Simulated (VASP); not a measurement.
# AgAu3 (I4/mmm) in VASP: notebook

The runs below take AgAu3 through relaxation of shape and atoms at fixed volume, single point, with r2SCAN.

Everything below comes from runs of VASP 6.6.1. Logs are shortened: lines on timing, memory, paths and dates and some standing lists are left out, and cuts for length are marked.

### Step 1. The cell of the first run

It takes space group I4/mmm (No. 139, tetragonal). Conventional cell: a = 4.145 Å, b = 4.145 Å, c = 8.368 Å, α = 90.00°, β = 90.00°, γ = 90.00°. Ag (site symmetry 4/mmm) has 12 Au at 2.93 to 2.94 Å within 3.9 Å. Au (site symmetry -4m2) has 8 Au at 2.93 to 2.94 Å and 4 Ag at 2.94 Å within 3.9 Å. Within 3.9 Å of Au (site symmetry 4/mmm) lie 4 Ag at 2.93 Å and 8 Au at 2.94 Å.

### Step 2. Relaxation of shape and atoms at fixed volume, r2SCAN (17.97 Å³/atom)

The input, POSCAR:

```
AgAu3
1.0
   -2.0723626418      2.0723626418      4.1841526353
    2.0723626418     -2.0723626418      4.1841526353
    2.0723626418      2.0723626418     -4.1841526353
Ag Au
1 3
Direct
    0.0000000000      0.0000000000      0.0000000000
    0.7500000000      0.2500000000      0.5000000000
    0.2500000000      0.7500000000      0.5000000000
    0.5000000000      0.5000000000      0.0000000000
```

The input, INCAR.step1:

```
  PREC = Accurate
  ENCUT = 600
  ISMEAR = 0
  SIGMA = 0.1
  LREAL = False
  LASPH = True
  NELM = 80
  GGA = PE
  ALGO = Normal
  EDIFF = 1E-4
  LWAVE = True
  LCHARG = False
  KPAR = 4
```

The input, INCAR.step2:

```
  PREC = Accurate
  ENCUT = 600
  EDIFF = 1E-7
  ISMEAR = 0
  SIGMA = 0.1
  LREAL = False
  LASPH = True
  NELM = 80
  ALGO = Normal
  ISIF = 4
  LWAVE = False
  LCHARG = False
  METAGGA = R2SCAN
  LMIXTAU = True
  IBRION = 2
  NSW = 50
  EDIFFG = -0.01
  ISTART = 1
  KPAR = 4
```

The input, KPOINTS:

```
Automatic mesh
0
Gamma
  14 14 14
```

Potentials or basis: VASP PAW PBE potentials, release 64 (Ag, Au).

Started as:

```
$ cat potpaw_PBE.64/Ag/POTCAR potpaw_PBE.64/Au/POTCAR > POTCAR
$ cp INCAR.step1 INCAR
$ mpirun -np 4 vasp_std > vasp.out
$ cp INCAR.step2 INCAR
$ mpirun -np 4 vasp_std > vasp.out
```

OUTCAR:

```text
PREC = Accurate
   ENCUT = 600
   EDIFF = 1E-7
   ISMEAR = 0
   LREAL = False
   LASPH = True
   NELM = 80
   ISIF = 4
   METAGGA = R2SCAN
   IBRION = 2
   NSW = 50
   EDIFFG = -0.01
   ISTART = 1

 ion  position               nearest neighbor table
   1  0.000  0.000  0.000-   4 2.93   4 2.93   4 2.93   4 2.93   3 2.94   2 2.94   3 2.94   3 2.94
                             2 2.94   2 2.94   3 2.94   2 2.94
   2  0.750  0.250  0.500-   3 2.93   3 2.93   3 2.93   3 2.93   4 2.94   1 2.94   4 2.94   1 2.94
                             4 2.94   4 2.94   1 2.94   1 2.94
   3  0.250  0.750  0.500-   2 2.93   2 2.93   2 2.93   2 2.93   4 2.94   1 2.94   4 2.94   4 2.94
                             1 2.94   1 2.94   4 2.94   1 2.94
   4  0.500  0.500  0.000-   1 2.93   1 2.93   1 2.93   1 2.93   3 2.94   2 2.94   3 2.94   2 2.94
                             3 2.94   3 2.94   2 2.94   2 2.94

  LATTYP: Found a body centered tetragonal cell.
 ALAT       =     4.1447252836
 C/A-ratio  =     2.0190253148

  Lattice vectors:

 A1 = (  -2.0723626418,   2.0723626418,   4.1841526353)
 A2 = (   2.0723626418,  -2.0723626418,   4.1841526353)
 A3 = (   2.0723626418,   2.0723626418,  -4.1841526353)

Analysis of symmetry for initial positions (statically):
=====================================================================
 Subroutine PRICEL returns:
 Original cell was already a primitive cell.

 Routine SETGRP: Setting up the symmetry group for a
 body centered tetragonal supercell.

 Subroutine GETGRP returns: Found 16 space group operations
 (whereof 16 operations were pure point group operations)
 out of a pool of 16 trial point group operations.

The static configuration has the point symmetry D_4h.

Analysis of symmetry for dynamics (positions and initial velocities):
=====================================================================
 Subroutine PRICEL returns:
 Original cell was already a primitive cell.

 Routine SETGRP: Setting up the symmetry group for a
 body centered tetragonal supercell.

 Subroutine GETGRP returns: Found 16 space group operations
 (whereof 16 operations were pure point group operations)
 out of a pool of 16 trial point group operations.

The dynamic configuration has the point symmetry D_4h.

 Subroutine INISYM returns: Found 16 space group operations
 (whereof 16 operations are pure point group operations),
 and found     1 'primitive' translations

----------------------------------------------------------------------------------------

                                     Primitive cell

  volume of cell :      71.8785

  direct lattice vectors                    reciprocal lattice vectors
    -2.072362642  2.072362642  4.184152635     0.000000000  0.241270514  0.119498509
     2.072362642 -2.072362642  4.184152635     0.241270514  0.000000000  0.119498509
     2.072362642  2.072362642 -4.184152635     0.241270514  0.241270514  0.000000000

  length of vectors
     5.108474049  5.108474049  5.108474049     0.269242186  0.269242186  0.341208033

  position of ions in fractional coordinates (direct lattice)
     0.000000000  0.000000000  0.000000000
     0.750000000  0.250000000  0.500000000
     0.250000000  0.750000000  0.500000000
     0.500000000  0.500000000  0.000000000

  ion indices of the primitive-cell ions
   primitive index   ion index
                 1           1
                 2           2
                 3           3
                 4           4

----------------------------------------------------------------------------------------

 KPOINTS: Automatic mesh

Automatic generation of k-mesh.
 Grid dimensions read from file:
 generate k-points for:   14   14   14

 Generating k-lattice:

  Cartesian coordinates                     Fractional coordinates (reciprocal lattice)
     0.000000000  0.017233608  0.008535608     0.071428571  0.000000000 -0.000000000
     0.017233608  0.000000000  0.008535608     0.000000000  0.071428571 -0.000000000
     0.017233608  0.017233608  0.000000000     0.000000000  0.000000000  0.071428571

  Length of vectors
     0.019231585  0.019231585  0.024372002

  Shift w.r.t. Gamma in fractional coordinates (k-lattice)
     0.000000000  0.000000000  0.000000000

 Subroutine IBZKPT returns following result:
 ===========================================

 Found    244 irreducible k-points:

 Following reciprocal coordinates:
            Coordinates               Weight
  0.000000  0.000000  0.000000      1.000000
  0.071429  0.000000  0.000000      8.000000
  0.142857 -0.000000  0.000000      8.000000
  0.214286 -0.000000  0.000000      8.000000
  0.285714  0.000000  0.000000      8.000000
  0.357143 -0.000000  0.000000      8.000000
[... 16 lines left out ...]
  0.214286  0.142857  0.000000     16.000000
  0.285714  0.142857  0.000000     16.000000
 [... further k-points ...]
   k-points           NKPTS =    244   k-points in BZ     NKDIM =    244   number of bands    NBANDS=     26
   number of dos      NEDOS =    301   number of ions     NIONS =      4
   total plane-waves  NPLWV =  74088
   dimension x,y,z NGX =    42 NGY =   42 NGZ =   42
   dimension x,y,z NGXF=    84 NGYF=   84 NGZF=   84
   ions per type =               1   3
   NGX,Y,Z   is equivalent  to a cutoff of  13.67, 13.67, 13.67 a.u.
   NGXF,Y,Z  is equivalent  to a cutoff of  27.34, 27.34, 27.34 a.u.
 SYSTEM =  unknown system
   PREC   = accura    normal or accurate (medium, high low for compatibility)
   ISTART =      1    job   : 0-new  1-cont  2-samecut
   ICHARG =      0    charge: 1-file 2-atom 10-const
   ISPIN  =      1    spin polarized calculation?
   LNONCOLLINEAR =      F non collinear calculations
   LSORBIT =      F    spin-orbit coupling
   LASPH  =      T    aspherical Exc in radial PAW
   ENCUT  =  600.0 eV  44.10 Ry    6.64 a.u.  10.20 10.20 10.20*2*pi/ulx,y,z
   NELM   =     80;   NELMIN=  2; NELMDL=  0     # of ELM steps
   EDIFF  = 0.1E-06   stopping-criterion for ELM
   LREAL  =      F    real-space projection
   EDIFFG = -.1E-01   stopping-criterion for IOM
   NSW    =     50    number of steps for IOM
   IBRION =      2    ionic relax: 0-MD 1-quasi-New 2-CG
   NFREE  =      1    steps in history (QN), initial steepest desc. (CG)
   ISIF   =      4    stress and relaxation
   ISYM   =      2    0-nonsym 1-usesym 2-fastsym
   POTIM  = 0.5000    time-step for ionic-motion
   TEBEG  =    0.0;   TEEND  =   0.0 temperature during run
   PSTRESS=    0.0 pullay stress
   NELECT =      44.0000    total number of electrons
   NUPDOWN=      -1.0000    fix difference up-down
   EMIN   =  10.00;   EMAX   =-10.00  energy-range for DOS
   EFERMI =   0.00;   METHOD = LEGACY
   ISMEAR =     0;   SIGMA  =   0.10  broadening in eV -4-tet -1-fermi 0-gaus
   EFERMI_NEDOS =   21; number of points for ismear=-14 and -15
   IALGO  =     38    algorithm
   IMIX   =      4    mixing-type and parameters
     AMIX     =   0.40;   BMIX     =  1.00
     AMIX_MAG =   1.60;   BMIX_MAG =  1.00
  volume/ion in A,a.u.               =      17.97       121.27
  Fermi-wavevector in a.u.,A,eV,Ry     =   1.390036  2.626787 26.289178  1.932200
  Thomas-Fermi vector in A             =   2.514010
   LORBIT       =      0    0 simple, 1 ext, 2 COOP (PROOUT), +10 PAW based schemes
   METAGGA = R2SCAN    functional components
   LHFCALC =     F    Hartree Fock is set to
   AEXX    =    0.0000 exact exchange contribution
   IVDW    =     0    specifies the selected vdW correction
   LEPSILON=     F    determine dielectric tensor
   LRPA    =     F    only Hartree local field effects (RPA)
 conjugate gradient relaxation of ions
 non-spin polarized calculation
 Gauss-broadening in eV      SIGMA  =   0.10
  energy-cutoff  :      600.00
  volume of cell :       71.88
 maximum number of plane-waves:      2437
 NGX is ok and might be reduce to    42
   NGX = 21   NGY = 21   NGZ = 21

 number of electron      44.0000004 magnetization

 Free energy of the ion-electron system (eV)
  ---------------------------------------------------
  ext. energy  EPLUGINS =         0.00000000
  ---------------------------------------------------
  free energy    TOTEN  =      -173.34361463 eV

  energy without entropy =     -173.33833611  energy(sigma->0) =     -173.34097537

 E-fermi :   8.2715     XC(G=0): -13.0868

 val. band max:        8.2653324661   @ k =   0.4286   0.4286   0.0000
 cond. band min:       8.2723481846   @ k =  -0.2143  -0.2857   0.0714
 fundamental gap:      0.0070157185
 Fermi energy:         8.2714720614

 k-point     1 :       0.0000    0.0000    0.0000
  band No.  band energies     occupation
      1      -0.8171      2.00000
      2       1.5608      2.00000
      3       1.7641      2.00000
      4       2.4571      2.00000
      5       2.5338      2.00000
      6       3.1915      2.00000
[... 18 lines left out ...]
     25      14.3228      0.00000
     26      14.3228      0.00000

 k-point     2 :       0.0714    0.0000    0.0000
  band No.  band energies     occupation
      1      -0.7457      2.00000
      2       1.6015      2.00000
      3       1.7990      2.00000
      4       2.4671      2.00000
      5       2.5378      2.00000
      6       3.0067      2.00000
[... 18 lines left out ...]
     25      14.1893      0.00000
     26      14.2570      0.00000

 k-point     3 :       0.1429   -0.0000    0.0000
  band No.  band energies     occupation
      1      -0.5344      2.00000
      2       1.7214      2.00000
      3       1.9027      2.00000
      4       2.4593      2.00000
      5       2.5502      2.00000
      6       2.8663      2.00000
[... 572 lines left out ...]
 k-point    23 :       0.2143    0.1429    0.0000
  band No.  band energies     occupation
      1       0.1891      2.00000
      2       1.9764      2.00000
      3       2.1965      2.00000
      4       2.2500      2.00000
      5       2.3616      2.00000
      6       2.7321      2.00000
[... 18 lines left out ...]
     25      12.9101      0.00000
     26      14.3266      0.00000

 k-point    24 :       0.2857    0.1429    0.0000
  band No.  band energies     occupation
      1       0.6186      2.00000
      2       2.1229      2.00000
      3       2.1646      2.00000
      4       2.2408      2.00000
      5       2.6366      2.00000
      6       2.7828      2.00000
[... 18 lines left out ...]
     25      12.4018      0.00000
     26      14.7478      0.00000

 [... further k-points ...]

------------------------ aborting loop because EDIFF is reached ----------------------------------------

  FORCE on cell =-STRESS in cart. coord.  units (eV):
  Direction    XX          YY          ZZ          XY          YZ          ZX
  --------------------------------------------------------------------------------------
  -------------------------------------------------------------------------------------
  Total       -1.5758218     -1.5758218     -1.5899527      0.0000000     -0.0000000      0.0000000
  in kB      -35.1251882    -35.1251882    -35.4401680      0.0000000     -0.0000000      0.0000000
  external PRESSURE =     -35.2301815 kB  Pullay stress =       0.0000000 kB

 VOLUME and BASIS-vectors are now :
 -----------------------------------------------------------------------------
  energy-cutoff  :      600.00
  volume of cell :       71.88
      direct lattice vectors                 reciprocal lattice vectors
    -2.072362642  2.072362642  4.184152635     0.000000000  0.241270514  0.119498509
     2.072362642 -2.072362642  4.184152635     0.241270514  0.000000000  0.119498509
     2.072362642  2.072362642 -4.184152635     0.241270514  0.241270514  0.000000000

 POSITION                                       TOTAL-FORCE (eV/Angst)
 -----------------------------------------------------------------------------------
      0.00000      0.00000      0.00000        -0.000000      0.000000     -0.000000
      0.00000      2.07236      2.09208         0.000000     -0.000000      0.000000
      2.07236      0.00000      2.09208        -0.000000      0.000000      0.000000
      0.00000      0.00000      4.18415        -0.000000      0.000000     -0.000000
 -----------------------------------------------------------------------------------
    total drift:                               -0.000000      0.000000      0.000000

  FREE ENERGIE OF THE ION-ELECTRON SYSTEM (eV)
  ---------------------------------------------------
  free  energy   TOTEN  =      -173.3436146348 eV

  energy  without entropy=     -173.3383361142  energy(sigma->0) =     -173.34097537

 reached required accuracy - stopping structural energy minimisation
```

Wall time 10 min (4 MPI ranks of AMD EPYC 7R13 (Zen 3), shared host); peak memory 0.66 GiB.

Results:

```
Free energy             : -173.3436 eV
Pressure after relaxing : -3.5 GPa
Band gap on the k mesh  : zero (bands 22 and 23 overlap by 4.61 eV)
```

Final structure:
```yaml
crystal:
  lattice:
    - [-2.07236, 2.07236, 4.18415]
    - [2.07236, -2.07236, 4.18415]
    - [2.07236, 2.07236, -4.18415]
  atoms:
    - { symbol: Ag, position: [0.00000, 0.00000, 0.00000] }
    - { symbol: Au, position: [0.75000, 0.25000, 0.50000] }
    - { symbol: Au, position: [0.25000, 0.75000, 0.50000] }
    - { symbol: Au, position: [0.50000, 0.50000, 0.00000] }
```

Caveat: the PAW data sets were made with another functional, which shifts forces and pressure a little; spin-orbit coupling is left out, which moves the levels of the heavy elements.

### Step 3. Relaxation of shape and atoms at fixed volume, r2SCAN (18.49 Å³/atom)

This run uses another cell than the first one, of 18.49 Å³/atom.

The input, POSCAR:

```
AgAu3
1.0
   -2.0922904281      2.0922904281      4.2243873404
    2.0922904281     -2.0922904281      4.2243873404
    2.0922904281      2.0922904281     -4.2243873404
Ag Au
1 3
Direct
    0.0000000000      0.0000000000      0.0000000000
    0.7500000000      0.2500000000      0.5000000000
    0.2500000000      0.7500000000      0.5000000000
    0.5000000000      0.5000000000      0.0000000000
```

The input, INCAR.step1:

```
SYSTEM = AgAu3
PREC = Accurate
ENCUT = 600
ISMEAR = 0
SIGMA = 0.1
LREAL = .FALSE.
LASPH = .TRUE.
NELM = 80
GGA = PE
ALGO = Normal
EDIFF = 1E-4
LWAVE = .TRUE.
LCHARG = .FALSE.
KPAR = 4
```

The input, INCAR.step2:

```
SYSTEM = AgAu3
PREC = Accurate
ENCUT = 600
EDIFF = 1E-7
ISMEAR = 0
SIGMA = 0.1
LREAL = .FALSE.
LASPH = .TRUE.
NELM = 80
ALGO = Normal
ISIF = 4
LWAVE = .FALSE.
LCHARG = .FALSE.
METAGGA = R2SCAN
LMIXTAU = .TRUE.
IBRION = 2
NSW = 50
EDIFFG = -0.01
ISTART = 1
KPAR = 4
```

The input, KPOINTS:

```
Automatic mesh
0
G
  14 14 14
  0 0 0
```

Potentials or basis: VASP PAW PBE potentials, release 64 (Ag, Au).

Started as:

```
$ cat potpaw_PBE.64/Ag/POTCAR potpaw_PBE.64/Au/POTCAR > POTCAR
$ cp INCAR.step1 INCAR
$ mpirun -np 4 vasp_std > vasp.out
$ cp INCAR.step2 INCAR
$ mpirun -np 4 vasp_std > vasp.out
```

OUTCAR:

```text
SYSTEM = AgAu3
   PREC = Accurate
   ENCUT = 600
   EDIFF = 1E-7
   ISMEAR = 0
   LREAL = .FALSE.
   LASPH = .TRUE.
   NELM = 80
   ISIF = 4
   METAGGA = R2SCAN
   IBRION = 2
   NSW = 50
   EDIFFG = -0.01
   ISTART = 1

 ion  position               nearest neighbor table
   1  0.000  0.000  0.000-   4 2.96   4 2.96   4 2.96   4 2.96   3 2.97   2 2.97   3 2.97   3 2.97
                             2 2.97   2 2.97   3 2.97   2 2.97
   2  0.750  0.250  0.500-   3 2.96   3 2.96   3 2.96   3 2.96   4 2.97   1 2.97   4 2.97   1 2.97
[... 906 lines left out ...]
  -------------------------------------------------------------------------------------
  Total       -3.0569092     -3.0569092     -3.0621301      0.0000000      0.0000000      0.0000000
  in kB      -66.2102860    -66.2102860    -66.3233665      0.0000000      0.0000000      0.0000000
  external PRESSURE =     -66.2479795 kB  Pullay stress =       0.0000000 kB

 VOLUME and BASIS-vectors are now :
 -----------------------------------------------------------------------------
  energy-cutoff  :      600.00
  volume of cell :       73.97
      direct lattice vectors                 reciprocal lattice vectors
    -2.092290428  2.092290428  4.224387340     0.000000000  0.238972560  0.118360358
     2.092290428 -2.092290428  4.224387340     0.238972560  0.000000000  0.118360358
     2.092290428  2.092290428 -4.224387340     0.238972560  0.238972560  0.000000000

 POSITION                                       TOTAL-FORCE (eV/Angst)
 -----------------------------------------------------------------------------------
      0.00000      0.00000      0.00000         0.000000      0.000000      0.000000
      0.00000      2.09229      2.11219         0.000000     -0.000000     -0.000000
      2.09229      0.00000      2.11219        -0.000000     -0.000000     -0.000000
      0.00000      0.00000      4.22439         0.000000      0.000000      0.000000
 -----------------------------------------------------------------------------------
    total drift:                               -0.000000      0.000000      0.000000

  FREE ENERGIE OF THE ION-ELECTRON SYSTEM (eV)
  ---------------------------------------------------
  free  energy   TOTEN  =      -173.2770270163 eV

  energy  without entropy=     -173.2716719576  energy(sigma->0) =     -173.27434949

 reached required accuracy - stopping structural energy minimisation
```

OSZICAR.step1:

```text
N       E                     dE             d eps       ncg     rms          rms(c)
DAV:   1     0.313627783122E+03    0.31363E+03   -0.24902E+04 12728   0.183E+03
DAV:   2    -0.437419500665E+01   -0.31800E+03   -0.30834E+03 14088   0.372E+02
DAV:   3    -0.134463205858E+02   -0.90721E+01   -0.89426E+01 14148   0.602E+01
DAV:   4    -0.135395621362E+02   -0.93242E-01   -0.93059E-01 13510   0.615E+00
DAV:   5    -0.135404006429E+02   -0.83851E-03   -0.83843E-03 13410   0.651E-01    0.127E+01
DAV:   6    -0.125755413647E+02    0.96486E+00   -0.30213E+00 12976   0.131E+01    0.849E+00
DAV:   7    -0.125325111027E+02    0.43030E-01   -0.15095E-01 13208   0.314E+00    0.448E+00
DAV:   8    -0.125259461129E+02    0.65650E-02   -0.15614E-02 13038   0.155E+00    0.329E-01
DAV:   9    -0.125253766612E+02    0.56945E-03   -0.24312E-03 13316   0.789E-01    0.101E-01
DAV:  10    -0.125254169520E+02   -0.40291E-04   -0.37544E-04 11480   0.181E-01
   1 F= -.12525417E+02 E0= -.12522603E+02  d E =-.562697E-02
```

Wall time 9.9 min (4 MPI ranks of AMD EPYC 7R13 (Zen 3), shared host); peak memory 0.67 GiB.

What came out:

```yaml
Free_energy: -173.2770 eV
Pressure_after_relaxing: -6.6 GPa
Band_gap_on_the_k_mesh: zero (bands 22 and 23 overlap by 4.45 eV)
```

Final structure:
```xyz
4
Lattice="-2.0923 2.0923 4.2244 2.0923 -2.0923 4.2244 2.0923 2.0923 -4.2244" Properties=species:S:1:pos:R:3 pbc="T T T"
Ag    0.0000    0.0000    0.0000
Au    0.0000    2.0923    2.1122
Au    2.0923    0.0000    2.1122
Au    0.0000    0.0000    4.2244
```

Caveat: the PAW data sets were made with another functional, which shifts forces and pressure a little; spin-orbit coupling is left out, which moves the levels of the heavy elements.

[end of part 1 of 2]
